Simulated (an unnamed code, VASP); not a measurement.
**MnAs: VASP beside the unnamed code**

One calculation is typed for both programs; each brings its own data sets and cutoff. How far apart do they land? The cell is taken from a series of VASP runs on this material, whose earlier steps may have relaxed, scaled or displaced it; both programs get it as it stands.

Calculated with the unnamed code; plane waves, with VASP 6.6.1 beside it; relaxation of cell and atoms at PBEsol, DFT+U and relaxation of cell and atoms at LDA, DFT+U.

### Step 1. The starting structure

It takes space group P6_3/mmc (No. 194, hexagonal). Conventional cell: a = 3.787 Å, b = 3.787 Å, c = 5.935 Å, α = 90.00°, β = 90.00°, γ = 120.00°. As has 6 Mn at 2.64 Å nearest. Mn has 6 As at 2.64 Å nearest. Farther neighbours are not listed.

### Step 2. The unnamed code: relaxation of cell and atoms, PBEsol, DFT+U

The unnamed code runs on its default PAW (the set named soft_2) files.

The relaxed volume is the usual yardstick between codes: its relative difference is about their pressure difference at one cell divided by the bulk modulus.

Contents of input.yaml:

```yaml
crystal:
  lattice:
    - [3.7871821166, 0.0, 0.0]
    - [-1.8935910583, 3.2797959217, 0.0]
    - [0.0, 0.0, 5.9345392109]
  atoms:
    - { symbol: As, position: [0.6666666667, 0.3333333333, 0.75] }
    - { symbol: As, position: [0.3333333333, 0.6666666667, 0.25] }
    - { symbol: Mn, position: [0.0, 0.0, 0.5], spin: 4.0 }
    - { symbol: Mn, position: [0.0, 0.0, 0.0], spin: 4.0 }
hamiltonian:
  xc: pbesol
  pseudopotentials: { kind: paw }
  hubbard: { sites: [{ species: Mn, l: d, u_eff: 3.9 }] }
magnetization:
  spin_polarized: true
kpoints:
  mp_grid: { grid: [12, 12, 6] }
scf:
  occupations: { method: methfessel_paxton, width: 0.15 }
relax:
  f_tol: 0.01
  max_steps: 60
  cell: { stress_tol: 0.05 }
output:
  forces: true
  stress: true
  write_density: true
  write_potential: true
  elf: true
  volumetric_format: npy
```

Run with:

```console
$ dft run input.yaml --threads 4 --pin off --max-ram 9216MiB --backend cpu --events-out ev --progress --plain --runs-dir out
```

Numbers of over 12 decimals in the logs are rounded to 6 here.

The program printed:

```text
As: projections on atomic orbitals take those of the free atom [Ar] 3d10 4s2 4p3, of charge +0.00 (hamiltonian.pseudopotentials.projection_atoms); the dataset's partial waves leave at most 1.7e-6 of an orbital's norm unspanned inside its sphere
Mn: projections on atomic orbitals take those of the free atom [Ne] 3s2 3p6 3d5 4s2, of charge +0.00 (hamiltonian.pseudopotentials.projection_atoms); the dataset's partial waves leave at most 9.0e-7 of an orbital's norm unspanned inside its sphere
Engine: dft, aarch64-unknown-linux-gnu
Pseudopotentials: kind: paw
Pseudopotential: As, paw, valence charge 15, recommended cutoff 420 eV (normal), As.paw
Pseudopotential: Mn, paw, valence charge 15, recommended cutoff 420 eV (normal), Mn.paw
Functional definition: PBEsol
  exchange = pbesol_x
  correlation = pbesol_c
Crystal: 4 atoms, lattice volume = 73.714 Å³
Basis set: ecut = 420 eV, 1459 PW (Γ), exchange–correlation on 54×54×80 points (8 copies of the dense FFT grid, shifted against one another)
Bands: 41, of which v1, the nominal top of the filled ones, is band 30 counted from 1 (29 counted from 0)
Symmetry: 24 space group operations
Space group: P63/mmc (ITA 194), of the structure as read, at distance tolerance 4.2e-5 Å
Magnetic group: BNS 194.263 (UNI 1493), of the structure as read, at distance tolerance 4.2e-5 Å
k-points: 76 of 864
Non-local potential: As, projectors of the file, l = 0: 2, l = 1: 2, l = 2: 3, l = 3: 1
Non-local potential: Mn, projectors of the file, l = 0: 3, l = 1: 2, l = 2: 3, l = 3: 1
PAW form: soft (Blöchl's): semilocal exchange-correlation on the pseudo side does not see the compensation charge
PAW frozen core: As, regenerated for the run's functional, and the local potential with it (the file was generated under x = pbe(κ = 0.804, μ = 0.219515), c = pbe(β = 0.066725))
PAW frozen core: Mn, regenerated for the run's functional, and the local potential with it (the file was generated under x = pbe(κ = 0.804, μ = 0.219515), c = pbe(β = 0.066725))
PAW one-centre angular grid: As, 590 points (default); XC on 64 Gauss nodes
PAW one-centre angular grid: Mn, 590 points (default); XC on 64 Gauss nodes
Initial density: superposition of atomic densities (chi_scale 0.1, normalization cell)
Starting moments: Σ|m| = 8 μB on 2 of 4 sites
Initial wavefunctions: pseudopotential atomic-orbital guess
Functional: x = pbesol(κ = 0.804, μ = 0.123457), c = pbesol(β = 0.046)
iter 1 solved again at ethr=4.31e-4 eV; its pass at ethr=3.10e-3 eV (dr2=2.59e-1 eV) is discarded
SCF iter   1: F=—  HF=-17360.259780 eV  |F-HF|=—  |Δ(HF+E_count)|=         —  Δρ=3.45e-2 (↑3.45e-2 ↓3.30e-2)  dr2=2.60e-1  dr2_m=6.94e-1  M=8.074 μB ∫|m|=9.104 μB  β_m=1.00  ethr=4.31e-4  ⟨swp⟩=1.1  Hψ=27995  notcnv=0
preconditioner: auto → Kerker (q_TF=auto, 2.636 Å⁻¹)  [metal: Δε(μ)=0.033 eV  Ē_g=9.088 eV  σ=0.150 eV  W_gap=0.12  n_scr=22 (ndim 8)  ℏωp=21.2 eV  f_vac=0.000  D(μ)=1.31/eV (n_scr^D=2)]
spin=Collinear: Kerker preconditioning applied to the charge; magnetization (m = ρ↑ − ρ↓) channel mixes plain (no charge-response kernel on spin).
SCF iter   2: F=—  HF=-17360.465992 eV  |F-HF|=—  |Δ(HF+E_count)|=         —  Δρ=9.68e-3 (↑8.53e-3 ↓9.68e-3)  dr2=1.80e-1  dr2_m=7.64e-3  M=8.039 μB ∫|m|=9.327 μB  β_m=1.00  ethr=4.31e-4  ⟨swp⟩=2.1  Hψ=9258  notcnv=0
Mixer restart at iter 2: flushing history
SCF iter   3: F=—  HF=-17360.579401 eV  |F-HF|=—  |Δ(HF+E_count)|=   1.13e-1  Δρ=7.07e-3 (↑6.88e-3 ↓7.07e-3)  dr2=1.21e-1  dr2_m=1.19e-3  M=8.037 μB ∫|m|=9.380 μB  β_m=1.00  ethr=3.00e-4  ⟨swp⟩=1.5  Hψ=7682  notcnv=0  defer=2
SCF iter   4: F=—  HF=-17360.626804 eV  |F-HF|=—  |Δ(HF+E_count)|=   4.74e-2  Δρ=2.14e-3 (↑2.14e-3 ↓1.43e-3)  dr2=5.21e-3  dr2_m=2.04e-4  M=8.040 μB ∫|m|=9.401 μB  β_m=1.00  ethr=2.01e-4  ⟨swp⟩=2.0  Hψ=9440  notcnv=0  defer=5
SCF iter   5: F=—  HF=-17360.663336 eV  |F-HF|=—  |Δ(HF+E_count)|=   3.65e-2  Δρ=1.16e-3 (↑1.16e-3 ↓1.08e-3)  dr2=3.48e-3  dr2_m=1.86e-4  M=8.042 μB ∫|m|=9.407 μB  β_m=1.00  ethr=8.69e-6  ⟨swp⟩=1.5  Hψ=8510  notcnv=0  defer=7
SCF iter   6: F=—  HF=-17360.681373 eV  |F-HF|=—  |Δ(HF+E_count)|=   1.80e-2  Δρ=1.02e-3 (↑1.02e-3 ↓6.44e-4)  dr2=2.78e-3  dr2_m=7.90e-5  M=8.043 μB ∫|m|=9.410 μB  β_m=1.00  ethr=5.79e-6  ⟨swp⟩=1.7  Hψ=7653  notcnv=0  defer=9
SCF iter   7: F=—  HF=-17360.690927 eV  |F-HF|=—  |Δ(HF+E_count)|=   9.55e-3  Δρ=4.12e-4 (↑2.83e-4 ↓4.12e-4)  dr2=1.99e-4  dr2_m=1.46e-5  M=8.044 μB ∫|m|=9.416 μB  β_m=1.00  ethr=4.64e-6  ⟨swp⟩=2.1  Hψ=9204  notcnv=0  defer=12
SCF iter   8: F=—  HF=-17360.695951 eV  |F-HF|=—  |Δ(HF+E_count)|=   5.02e-3  Δρ=2.35e-4 (↑1.80e-4 ↓2.35e-4)  dr2=3.43e-5  dr2_m=1.13e-5  M=8.045 μB ∫|m|=9.419 μB  β_m=0.30  ethr=3.32e-7  ⟨swp⟩=2.1  Hψ=9643  notcnv=0  defer=20
Mixer restart at iter 8: flushing history
spin-set hold released at iteration 8 (site moments contracting): the magnetisation degrees of freedom join the quasi-Newton model from the next iteration; the mixer history was flushed
SCF iter   9: F=—  HF=-17360.698642 eV  |F-HF|=—  |Δ(HF+E_count)|=   2.69e-3  Δρ=2.10e-4 (↑1.95e-4 ↓2.10e-4)  dr2=2.35e-5  dr2_m=1.65e-5  M=8.045 μB ∫|m|=9.419 μB  β_m=0.65  ethr=5.72e-8  ⟨swp⟩=2.0  Hψ=10505  notcnv=0  defer=33
[...]
SCF iter   8: F=—  HF=-17360.699177 eV  |F-HF|=—  |Δ(HF+E_count)|=   5.12e-3  Δρ=2.45e-4 (↑1.84e-4 ↓2.45e-4)  dr2=3.61e-5  dr2_m=1.33e-5  M=8.051 μB ∫|m|=9.467 μB  β_m=0.30  ethr=3.77e-7  ⟨swp⟩=2.0  Hψ=9360  notcnv=0  defer=20
Mixer restart at iter 8: flushing history
spin-set hold released at iteration 8 (site moments contracting): the magnetisation degrees of freedom join the quasi-Newton model from the next iteration; the mixer history was flushed
SCF iter   9: F=—  HF=-17360.701924 eV  |F-HF|=—  |Δ(HF+E_count)|=   2.75e-3  Δρ=2.19e-4 (↑2.06e-4 ↓2.19e-4)  dr2=2.33e-5  dr2_m=1.97e-5  M=8.052 μB ∫|m|=9.468 μB  β_m=0.65  ethr=6.02e-8  ⟨swp⟩=2.0  Hψ=10551  notcnv=0  defer=38
SCF iter  10: F=—  HF=-17360.697766 eV  |F-HF|=—  |Δ(HF+E_count)|=         —  Δρ=1.08e-4 (↑7.51e-5 ↓1.08e-4)  dr2=8.26e-6  dr2_m=2.51e-6  M=8.049 μB ∫|m|=9.471 μB  β_m=0.65  ethr=3.88e-8  ⟨swp⟩=2.1  Hψ=10732  notcnv=0  defer=43
Mixer restart at iter 10: flushing history
iteration 10: the input's own smearing fills from here on; a Gaussian of 0.15 eV has filled iterations ahead of it
SCF iter  11: F=—  HF=-17360.697770 eV  |F-HF|=—  |Δ(HF+E_count)|=   3.77e-6  S|Δr|=    0.00e0  Δρ=5.93e-5 (↑5.93e-5 ↓5.13e-5)  dr2=6.90e-6  dr2_m=7.27e-7  M=8.049 μB ∫|m|=9.471 μB  β_m=0.67  ethr=1.38e-8  ⟨swp⟩=2.0  Hψ=10528  notcnv=0  defer=61
SCF iter  12: F=—  HF=-17360.697770 eV  |F-HF|=—  |Δ(HF+E_count)|=   1.17e-7  S|Δr|=    0.00e0  Δρ=3.02e-5 (↑3.02e-5 ↓2.90e-5)  dr2=1.34e-6  dr2_m=1.80e-7  M=8.049 μB ∫|m|=9.471 μB  β_m=0.74  ethr=1.15e-8  ⟨swp⟩=2.2  Hψ=9266  notcnv=0  defer=61
SCF iter  13: F=—  HF=-17360.697770 eV  |F-HF|=—  |Δ(HF+E_count)|=   2.36e-7  S|Δr|=    0.00e0  Δρ=1.09e-5 (↑1.09e-5 ↓6.17e-6)  dr2=1.79e-7  dr2_m=1.30e-8  M=8.049 μB ∫|m|=9.471 μB  β_m=0.87  ethr=2.24e-9  ⟨swp⟩=2.0  Hψ=7897  notcnv=0  defer=61
SCF iter  14: F=-17360.697770 eV  HF=-17360.697770 eV  |F-HF|=2.90e-9  |Δ(HF+E_count)|=   1.09e-8  S|Δr|=    0.00e0  Δρ=1.78e-6 (↑1.78e-6 ↓1.61e-6)  dr2=1.18e-8  dr2_m=2.27e-10  M=8.049 μB ∫|m|=9.471 μB  ethr=1.67e-10  ⟨swp⟩=3.0  Hψ=13337  notcnv=0
SCF 1 converged in 14 iterations: F = -17360.697770 eV  dr2 = 1.18e-8
a single-point calculation of the run's input, under the relaxation's own `scf.mixing.negative_modes` where the relaxation goes by `scf.lower_state_search: light` itself or types `scf.max_iter`, was made at the relaxed geometry, from the atoms, in 14 SCF iterations in all. It converged +0.0 meV from the relaxation's final energy, with moments (-0.26, -0.26, 4.16, 4.16 Bohr magnetons, atom by atom), which does not count as lower, and the relaxation's result stands. No further magnetic order was relaxed to its end, and one can end lower (see `relax.adjacent_minimum`). Of the state that the single point found these notices stand: [rest of the remark cut]
SCF converged after 7 iterations
Stability not checked: this state was not tested for a lower state beside it, because cold or Methfessel-Paxton smearing, or corrected tetrahedra, fill the levels in a way that the test cannot read (fill_not_monotonic; see scf.lower_state_search)
Magnetization: 8.0488 μB (34.0244 up, 25.9756 down)
Absolute magnetization: 9.4659 μB (∫|ρ↑−ρ↓|, with the PAW one-centre terms)
Spin contamination: 0.7090 ħ² per cell (⟨S²⟩ above its minimum at these occupations)
Per-site moments (μB) at R_I (Å): [(-0.263499, 1.094770), (-0.263499, 1.094770), (4.163265, 1.094770), (4.163265, 1.094770)]
Free energy (F): -17360.697770 eV
Harris-Foulkes:  -17360.697770 eV  (|F-HF|=0.00e0)
Internal energy: -17360.696900 eV  (E = F + TS)
E sigma→0 (E₀):  -17360.697553 eV
Entropy (-TS):   -0.000870 eV (-0.217 meV/atom)
Fermi energy:    11.765398 eV
--- Per-component energies (eV) ---
  E_band       = -1023.023620
  E_kinetic    = 804.332904
  E_local      = -7485.341757  (includes V_loc(G=0)·N_el)
  E_nonlocal   = -834.070329
  E_hartree    = 3548.694868
  E_xc         = -378.705164
  E_vxc        = -442.750972  (∫ρ·V_xc dr)
  E_hubbard    = 2.178701  (on-site DFT+U / exact-exchange correction)
  E_vhub       = -16.626009  (the Hubbard potential's part of the band-sum identity)
  E_paw        = -6135.921818  (= ΣΔE_a)
  E_vpaw       = -145.956928  (= ΣTr[D̂ρ^β])
  E_aug_tail   = -0.000006  (compensation charges beyond the density's cutoff)
  E_ewald      = -6884.136456
  E_core_change = 2.272158  (= ΣΔE_core)
  E_smearing   = -0.000870  (= −TS)
  E_closure    = -0.000000  (closes the sum)
  Σ components = -17360.697770   (vs F -17360.697770, Δ=0.00e0)
--- Forces (eV/Å), atoms counted from 1 ---
  atom   1  As    -0.00000000     0.00000000     0.00000000
  atom   2  As     0.00000000    -0.00000000    -0.00000000
  atom   3  Mn     0.00000000    -0.00000000     0.00000000
  atom   4  Mn     0.00000000     0.00000000     0.00000000
  max |Σ_I F_I| component: 2.89e-19 eV/Å
--- Stress (GPa, compression-positive) ---
       -0.000679       0.000000      -0.000000
        0.000000      -0.000679      -0.000000
       -0.000000      -0.000000       0.000222
  P = ⅓ Tr σ = -0.0004 GPa (-0.004 kbar)
--- Band table (eV; the first three rows and the last of 152) ---
  k-point 0 ↑: bands = [... 26 lower, 6.5042, 6.5042, 7.1146, 7.1146, 8.5757, 12.2796, 12.2796, 13.0545, ... 7 higher]
  k-point 1 ↑: bands = [... 26 lower, 6.4691, 6.4691, 7.0273, 7.0273, 8.6073, 12.2593, 12.4130, 12.4130, ... 7 higher]
  k-point 2 ↑: bands = [... 26 lower, 6.4036, 6.4036, 6.8151, 6.8151, 8.8758, 10.9054, 12.7471, 12.7471, ... 7 higher]
  k-point 75 ↓: bands = [... 26 lower, 13.7240, 13.7240, 14.0466, 14.0466, 14.3037, 14.3037, 14.8201, 14.8201, ... 7 higher]
--- Relaxed structure (3 steps of the walk, 3 accepted, 1 SCFs on fresh bases) ---
  F+E_penalty+E_count = -17360.69777016 eV   max|allowed force component| = 5.710e-18 eV/Å   (the final SCF, on the basis selected at the relaxed cell)
  cell:  # Å, volume = 74.6686 Å³
    - [3.810098, 0.0, 0.0]
    - [-1.905049, 3.299642, 0.0]
    - [0.0, 0.0, 5.939294]
  atoms:
    - { symbol: As, position: [0.666667, 0.333333, 0.75] }
    - { symbol: As, position: [0.333333, 0.666667, 0.25] }
    - { symbol: Mn, position: [0, 0, 0.5] }
    - { symbol: Mn, position: [0, 0, 0] }
```

Elapsed: 40 s, on 4 threads of Arm Neoverse V1, shared host; peak memory 0.78 GiB; 2.5 min of CPU time.

(Continued in part 2 of 3.)

[Lines on the potential files, build, host, timing and source positions are cut from VASP's logs without a mark.]

[Logs are printed without paths, hosts, clocks, repeated set-up lines and the standing remarks that a program may print on its own settings, such as how far it seeks lower states.]

[Hosts, paths, dates, database ids (printed as entryN), source tags and the programs' standing remarks are cut or masked in the printed files.]
